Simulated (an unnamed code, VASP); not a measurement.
# GaPO4 (P3_121) in two plane-wave programs, part 2 of 2

Wanted: the spread between two codes on one cell, functional and k mesh. The cell is taken from a series of runs on this material, whose earlier steps may have relaxed, scaled, displaced or heated it; both programs get it as it stands.

VASP 6.6.1 and the unnamed code.

So far: Set-up; the unnamed code: relaxation of cell and atoms, PBEsol.

## 3. VASP: relaxation of cell and atoms, PBEsol

Level of this step: PBEsol; plane waves and PAW (Ga_d, P, O) (VASP).

The same cell, functional, mesh and smearing now go to VASP, with its own data sets.

Lines of VASP's logs that name or quote its potential files are left out.

File INCAR:

```
SYSTEM = GaPO4
PREC = Accurate
ENCUT = 600
EDIFF = 1E-07
NELM = 120
ISMEAR = -1
SIGMA = 0.01
LREAL = .FALSE.
ALGO = Normal
GGA = PS
NBANDS = 81
LORBIT = 11
LWAVE = .FALSE.
LCHARG = .FALSE.
ISIF = 3
IBRION = 2
NSW = 80
EDIFFG = -0.005
LASPH = .TRUE.
GGA_COMPAT = .FALSE.
NELMIN = 4
EFERMI = MIDGAP
KPAR = 4
```

File POSCAR:

```
GaPO4
1.0
    4.8963180000      0.0000000000      0.0000000000
   -2.4481590000      4.2403360000      0.0000000000
    0.0000000000      0.0000000000     11.0896950000
Ga P O
3 3 12
Direct
    0.5446725935      0.5446726391      0.5000000451
    0.9999999543      0.4553273609      0.1666667118
    0.4553272479      0.0000000000      0.8333333784
    0.5451589786      0.5451589214      0.0000000000
    0.0000000572      0.4548410786      0.6666666667
    0.4548409642      0.0000000000      0.3333333333
    0.2742312705      0.4076346780      0.6289035001
    0.5923654068      0.8665966565      0.9622368334
    0.1334033227      0.7257686655      0.2955701667
    0.8665965924      0.5923653220      0.0377631666
    0.7257687503      0.1334033435      0.7044298333
    0.4076346572      0.2742313345      0.3710964999
    0.4083373711      0.3211052143      0.8922646655
    0.6788947964      0.0872320024      0.2255979989
    0.9127679188      0.5916625475      0.5589313322
    0.0872321568      0.6788947857      0.7744020011
    0.5916626761      0.9127677618      0.4410686678
    0.3211052534      0.4083372167      0.1077353345
```

File KPOINTS:

```
Automatic mesh
0
Gamma
6 6 3
0 0 0
```

Potentials, in the order of the species: Ga_d, P and O (PBE family, release 64).

Run with:

```sh
$ mpirun -np 4 vasp_std
```

Numbers of over 12 decimals in the logs are rounded to 6 here.

The program printed:

```text
[banner, memory and clock lines left out]
running    4 mpi-ranks, on    1 nodes
 distrk:  each k-point on    1 cores,    4 groups
 distr:  one band on    1 cores,    1 groups

 POSCAR found type information on POSCAR GaP O
 POSCAR found :  3 types and      18 ions
|                                                                             |
|               ----> ADVICE to this user running VASP <----                  |
|                                                                             |
|     You have a (more or less) 'large supercell' and for larger cells it     |
|     might be more efficient to use real-space projection operators.         |
|     Therefore, try LREAL= Auto in the INCAR file.                           |
|     Mind: For very accurate calculation, you might also keep the            |
|     reciprocal projection scheme (i.e. LREAL=.FALSE.).                      |
|                                                                             |

|                                                                             |
|               ----> ADVICE to this user running VASP <----                  |
|                                                                             |
|     You enforced a specific xc type in the INCAR file but a different       |
|     [... a line on the potential file left out ...]
|     I HOPE YOU KNOW WHAT YOU ARE DOING!                                     |
|                                                                             |

 LDA part: xc-table for (Slater+PW92), standard interpolation
 POSCAR, INCAR and KPOINTS ok, starting setup
 FFT: planning ... GRIDC
 FFT: planning ... GRID_SOFT
 FFT: planning ... GRID
 WAVECAR not read
 entering main loop
       N       E                     dE             d eps       ncg     rms          rms(c)
DAV:   1     0.191900603703E+04    0.19190E+04   -0.61281E+04  3424   0.232E+03
DAV:   2     0.280973380663E+03   -0.16380E+04   -0.14826E+04  3106   0.746E+02
DAV:   3    -0.111053881126E+03   -0.39203E+03   -0.37957E+03  3198   0.258E+02
DAV:   4    -0.143521287605E+03   -0.32467E+02   -0.32114E+02  3564   0.823E+01
DAV:   5    -0.144811484672E+03   -0.12902E+01   -0.12867E+01  3931   0.155E+01    0.405E+01
DAV:   6    -0.128499978009E+03    0.16312E+02   -0.54124E+01  4859   0.627E+01    0.204E+01
DAV:   7    -0.128841566603E+03   -0.34159E+00   -0.79890E+00  3260   0.101E+01    0.628E+00
DAV:   8    -0.128761522208E+03    0.80044E-01   -0.78448E-01  4219   0.537E+00    0.196E+00
DAV:   9    -0.128755700662E+03    0.58215E-02   -0.13194E-01  4988   0.416E+00    0.458E-01
DAV:  10    -0.128757165836E+03   -0.14652E-02   -0.20736E-02  3967   0.111E+00    0.260E-01
DAV:  11    -0.128757711230E+03   -0.54539E-03   -0.29666E-03  4332   0.313E-01    0.101E-01
DAV:  12    -0.128757893646E+03   -0.18242E-03   -0.51482E-04  3257   0.121E-01    0.236E-02
DAV:  13    -0.128757923070E+03   -0.29424E-04   -0.60730E-05  4804   0.979E-02    0.157E-02
DAV:  14    -0.128757925470E+03   -0.23995E-05   -0.17586E-05  3268   0.232E-02    0.466E-03
DAV:  15    -0.128757928011E+03   -0.25414E-05   -0.28018E-06  3876   0.188E-02    0.497E-03
DAV:  16    -0.128757927962E+03    0.48911E-07   -0.19101E-06  4043   0.136E-02    0.166E-03
DAV:  17    -0.128757928000E+03   -0.37813E-07   -0.23339E-07  2564   0.261E-03
   1 F= -.12875793E+03 E0= -.12875793E+03  d E =-.128758E+03
[... from here on, the cycles between the ionic steps are left out ...]
   2 F= -.12857217E+03 E0= -.12857217E+03  d E =0.185754E+00
   3 F= -.12879354E+03 E0= -.12879354E+03  d E =-.356083E-01
   4 F= -.12879354E+03 E0= -.12879354E+03  d E =-.356096E-01
   5 F= -.12879403E+03 E0= -.12879403E+03  d E =-.489823E-03
   6 F= -.12879416E+03 E0= -.12879416E+03  d E =-.622698E-03
   7 F= -.12879425E+03 E0= -.12879425E+03  d E =-.924631E-04
   8 F= -.12879430E+03 E0= -.12879430E+03  d E =-.139560E-03
   9 F= -.12879437E+03 E0= -.12879437E+03  d E =-.693704E-04
  10 F= -.12879437E+03 E0= -.12879437E+03  d E =-.699390E-04
 curvature:  -0.46 expect dE=-0.304E-04 dE for cont linesearch -0.990E-07
 trial: gam= 0.26235 g(F)=  0.203E-04 g(S)=  0.463E-04 ort = 0.961E-05 (trialstep = 0.619E+00)
 search vector abs. value=  0.101E-03
 bond charge predicted
       N       E                     dE             d eps       ncg     rms          rms(c)
DAV:   1    -0.128794422038E+03   -0.52215E-04   -0.48506E-03  2756   0.301E-01    0.457E-02
DAV:   2    -0.128794408752E+03    0.13286E-04   -0.16369E-04  3972   0.809E-02    0.255E-02
DAV:   3    -0.128794397548E+03    0.11204E-04   -0.15886E-05  4074   0.275E-02    0.692E-03
DAV:   4    -0.128794397011E+03    0.53762E-06   -0.48707E-06  3724   0.135E-02    0.242E-03
DAV:   5    -0.128794396978E+03    0.32214E-07   -0.86984E-07  3192   0.569E-03
  11 F= -.12879440E+03 E0= -.12879440E+03  d E =-.271968E-04
 ZBRENT: can't locate minimum, use default step
 trial-energy change:   -0.000027  1 .order   -0.000038   -0.000043   -0.000033
 step:   2.4773(harm=  2.6900)  dis= 0.00083  next Energy=  -128.794463 (dE=-0.930E-04)
 reached required accuracy - stopping structural energy minimisation
```

Parts of OUTCAR (step 3):

```text
ion  position               nearest neighbor table
   1  0.545  0.545  0.500-  17 1.82  15 1.82   7 1.83  12 1.83
   2  1.000  0.455  0.167-  14 1.82  18 1.82   9 1.83  10 1.83
   3  0.455  0.000  0.833-  13 1.82  16 1.82   8 1.83  11 1.83
   4  0.545  0.545  0.000-  10 1.53   8 1.53  13 1.53  18 1.53
   5  0.000  0.455  0.667-   7 1.53  11 1.53  15 1.53  16 1.53
   6  0.455  0.000  0.333-   9 1.53  12 1.53  14 1.53  17 1.53
   7  0.274  0.408  0.629-   5 1.53   1 1.83
   8  0.592  0.867  0.962-   4 1.53   3 1.83
   9  0.133  0.726  0.296-   6 1.53   2 1.83
  10  0.867  0.592  0.038-   4 1.53   2 1.83
  11  0.726  0.133  0.704-   5 1.53   3 1.83
  12  0.408  0.274  0.371-   6 1.53   1 1.83
  13  0.408  0.321  0.892-   4 1.53   3 1.82
  14  0.679  0.087  0.226-   6 1.53   2 1.82
  15  0.913  0.592  0.559-   5 1.53   1 1.82
  16  0.087  0.679  0.774-   5 1.53   3 1.82
  17  0.592  0.913  0.441-   6 1.53   1 1.82
  18  0.321  0.408  0.108-   4 1.53   2 1.82

  LATTYP: Found a hexagonal cell.
 ALAT       =     4.8963180000
 C/A-ratio  =     2.2649049755

 Subroutine GETGRP returns: Found  6 space group operations
 (whereof  2 operations were pure point group operations)

The static configuration has the point symmetry C_2 .
 The point group associated with its full space group is D_3 .

 Found     17 irreducible k-points:

   k-points           NKPTS =     17   k-points in BZ     NKDIM =     17   number of bands    NBANDS=     81

   dimension x,y,z NGX =    40 NGY =   40 NGZ =   90
   dimension x,y,z NGXF=    80 NGYF=   80 NGZF=  180

   ENCUT  =  600.0 eV  44.10 Ry    6.64 a.u.   9.78  9.78 22.15*2*pi/ulx,y,z

   NELECT =     126.0000    total number of electrons

 k-points in reciprocal lattice and weights: Automatic mesh
   0.00000000  0.00000000  0.00000000       0.009
   0.16666667  0.00000000  0.00000000       0.056
   0.33333333  0.00000000  0.00000000       0.056
   0.50000000  0.00000000  0.00000000       0.028
   0.16666667  0.16666667  0.00000000       0.056
   0.33333333  0.16666667  0.00000000       0.111
   0.33333333  0.33333333  0.00000000       0.019
   0.00000000  0.00000000  0.33333333       0.019
   0.16666667  0.00000000  0.33333333       0.056
[...]
-0.16666667  0.50000000  0.33333333       0.111
   0.33333333  0.33333333  0.33333333       0.037

 average (electrostatic) potential at core
       1 -67.0864       2 -67.0864       3 -67.0864       4 -87.7100       5 -87.7100
       6 -87.7100       7 -72.8504       8 -72.8504       9 -72.8504      10 -72.8504
      11 -72.8504      12 -72.8504      13 -72.8302      14 -72.8302      15 -72.8302
      16 -72.8302      17 -72.8302      18 -72.8302

 E-fermi :   2.9964

 k-point     1 :       0.0000    0.0000    0.0000
  band No.  band energies     occupation
    ...
     59       0.2353      2.00000
     60       0.2353      2.00000
     61       0.5391      2.00000
     62       0.6024      2.00000
     63       0.6024      2.00000
     64       5.2943      0.00000
     65       7.0216      0.00000
     66       7.0216      0.00000
     67       9.1499      0.00000
     68       9.1499      0.00000
    ...

 k-point     2 :       0.1667    0.0000    0.0000
  band No.  band energies     occupation
    ...
     59       0.2077      2.00000
     60       0.2554      2.00000
     61       0.5221      2.00000
     62       0.5869      2.00000
     63       0.6362      2.00000
     64       5.7073      0.00000
     65       7.0810      0.00000
     66       7.2002      0.00000
     67       9.0794      0.00000
     68       9.2306      0.00000
    ...

 k-point     3 :       0.3333    0.0000    0.0000
  band No.  band energies     occupation
    ...
     59       0.2650      2.00000
     60       0.3251      2.00000
     61       0.5330      2.00000
     62       0.6230      2.00000
     63       0.6742      2.00000
     64       6.5686      0.00000
     65       7.1596      0.00000
     66       7.5059      0.00000
     67       8.9005      0.00000
     68       9.2495      0.00000
    ...

  Total        0.0790792      0.0790792     -0.0205308      0.0000000      0.0000000      0.0000000
  in kB        0.5469486      0.5469487     -0.1420004      0.0000000      0.0000000      0.0000000
  external PRESSURE =       0.3172990 kB  Pullay stress =       0.0000000 kB

  energy-cutoff  :      600.00
  volume of cell :      231.65
      direct lattice vectors                 reciprocal lattice vectors
     4.908613314 -0.000000000 -0.000000000     0.203723524  0.117619825 -0.000000000
    -2.454306657  4.250984056  0.000000000     0.000000000  0.235239650 -0.000000000
     0.000000000  0.000000000 11.101405367     0.000000000 -0.000000000  0.090078685

 POSITION                                       TOTAL-FORCE (eV/Angst)
 -----------------------------------------------------------------------------------
      1.33503      2.31235      5.55070         0.001413      0.002448      0.000000
      3.78934      1.93864      1.85023         0.001413     -0.002448      0.000000
     -0.21576      4.25098      9.25117        -0.002826     -0.000000      0.000000
      1.33629      2.31453     11.10141        -0.001256     -0.002175      0.000000
     -1.11801      1.93646      7.40094        -0.001256      0.002175      0.000000
     -0.21828      4.25098      3.70047         0.002512     -0.000000      0.000000
      0.35016      1.73008      6.97889        -0.003058      0.002635      0.001239
      0.78093      3.68919     10.67935        -0.000753     -0.003966      0.001239
     -1.13109      3.08269      3.27842         0.003811      0.001330      0.001239
      2.80447      2.52090      0.42205        -0.003058     -0.002635     -0.001239
      3.23524      0.56179      7.82299        -0.000753      0.003966     -0.001239
      1.32321      1.16829      4.12252         0.003811     -0.001330     -0.001239
      1.21483      1.35924      9.89662        -0.001150     -0.001991      0.001435
      3.12406      0.37245      2.49569         0.002299     -0.000000      0.001435
      3.02403      2.51929      6.19615        -0.001149      0.001991      0.001435
     -1.23948      2.89174      8.60572        -0.001150      0.001991     -0.001435
      0.66975      3.87853      4.90525         0.002299      0.000000     -0.001435
      0.56973      1.73169      1.20478        -0.001149     -0.001991     -0.001435
 -----------------------------------------------------------------------------------
    total drift:                               -0.003468      0.002679      0.004605

  FREE ENERGIE OF THE ION-ELECTRON SYSTEM (eV)
  ---------------------------------------------------
  free  energy   TOTEN  =      -128.7943969783 eV

  energy  without entropy=     -128.7943969783  energy(sigma->0) =     -128.79439698

 reached required accuracy - stopping structural energy minimisation

 total charge
# of ion       s       p       d       tot
------------------------------------------
    1        0.689   0.845  10.297  11.830
    2        0.689   0.845  10.297  11.830
    3        0.689   0.845  10.297  11.830
    4        0.905   1.505   0.000   2.410
    5        0.905   1.505   0.000   2.410
    6        0.905   1.505   0.000   2.410
    7        1.550   3.610   0.000   5.160
    8        1.550   3.610   0.000   5.160
    9        1.550   3.610   0.000   5.160
   10        1.550   3.610   0.000   5.160
   11        1.550   3.610   0.000   5.160
   12        1.550   3.610   0.000   5.160
   13        1.549   3.614   0.000   5.163
   14        1.549   3.614   0.000   5.163
   15        1.549   3.614   0.000   5.163
   16        1.549   3.614   0.000   5.163
   17        1.549   3.614   0.000   5.163
   18        1.549   3.614   0.000   5.163
--------------------------------------------------
tot         23.372  50.395  30.890 104.657

[... 3 further parts left out ...]
```

The run keeps the 6 symmetry operations of its start, so it cannot find a distortion of lower symmetry.

## 4. Differences

Known differences besides the potentials themselves: the cutoff is 420 eV in the unnamed code and 600 eV in VASP; the unnamed code makes its cores anew for this functional, VASP keeps those of its PBE data sets; the unnamed code adds a Pulay correction to the stress that steers its cell, VASP none. Total energies have different zeros and are not compared.

Compared:

```
                                         quantity  unnamed   VASP  difference
                                      volume (Å³)  233.01  231.65     +0.59 %
edge a after relaxation, in the typed setting (Å)   4.921   4.909     +0.26 %
edge c after relaxation, in the typed setting (Å)  11.109  11.101     +0.07 %
```

## 5. What came out

```json
{"difference in volume (relaxation of cell and atoms, PBEsol)": "0.59 %"}
```

The difference in volume is 0.59 % (relaxation of cell and atoms, PBEsol), within the 1.2 % picked in this series as the mark of a large difference, as far as the stopping tolerances let one tell. Such differences can come from data sets, numerical settings and the points named under the comparisons, not from the functional's error against experiment.

[Lines on the potential files, build, host, timing and source positions are cut from VASP's logs without a mark.]

[Logs are printed without paths, hosts, clocks, repeated set-up lines and the standing remarks that a program may print on its own settings, such as how far it seeks lower states.]

[Hosts, paths, dates, database ids (printed as entryN), source tags and the programs' standing remarks are cut or masked in the printed files.]

[VASP runs that did not converge can be left out without a line of their own.]
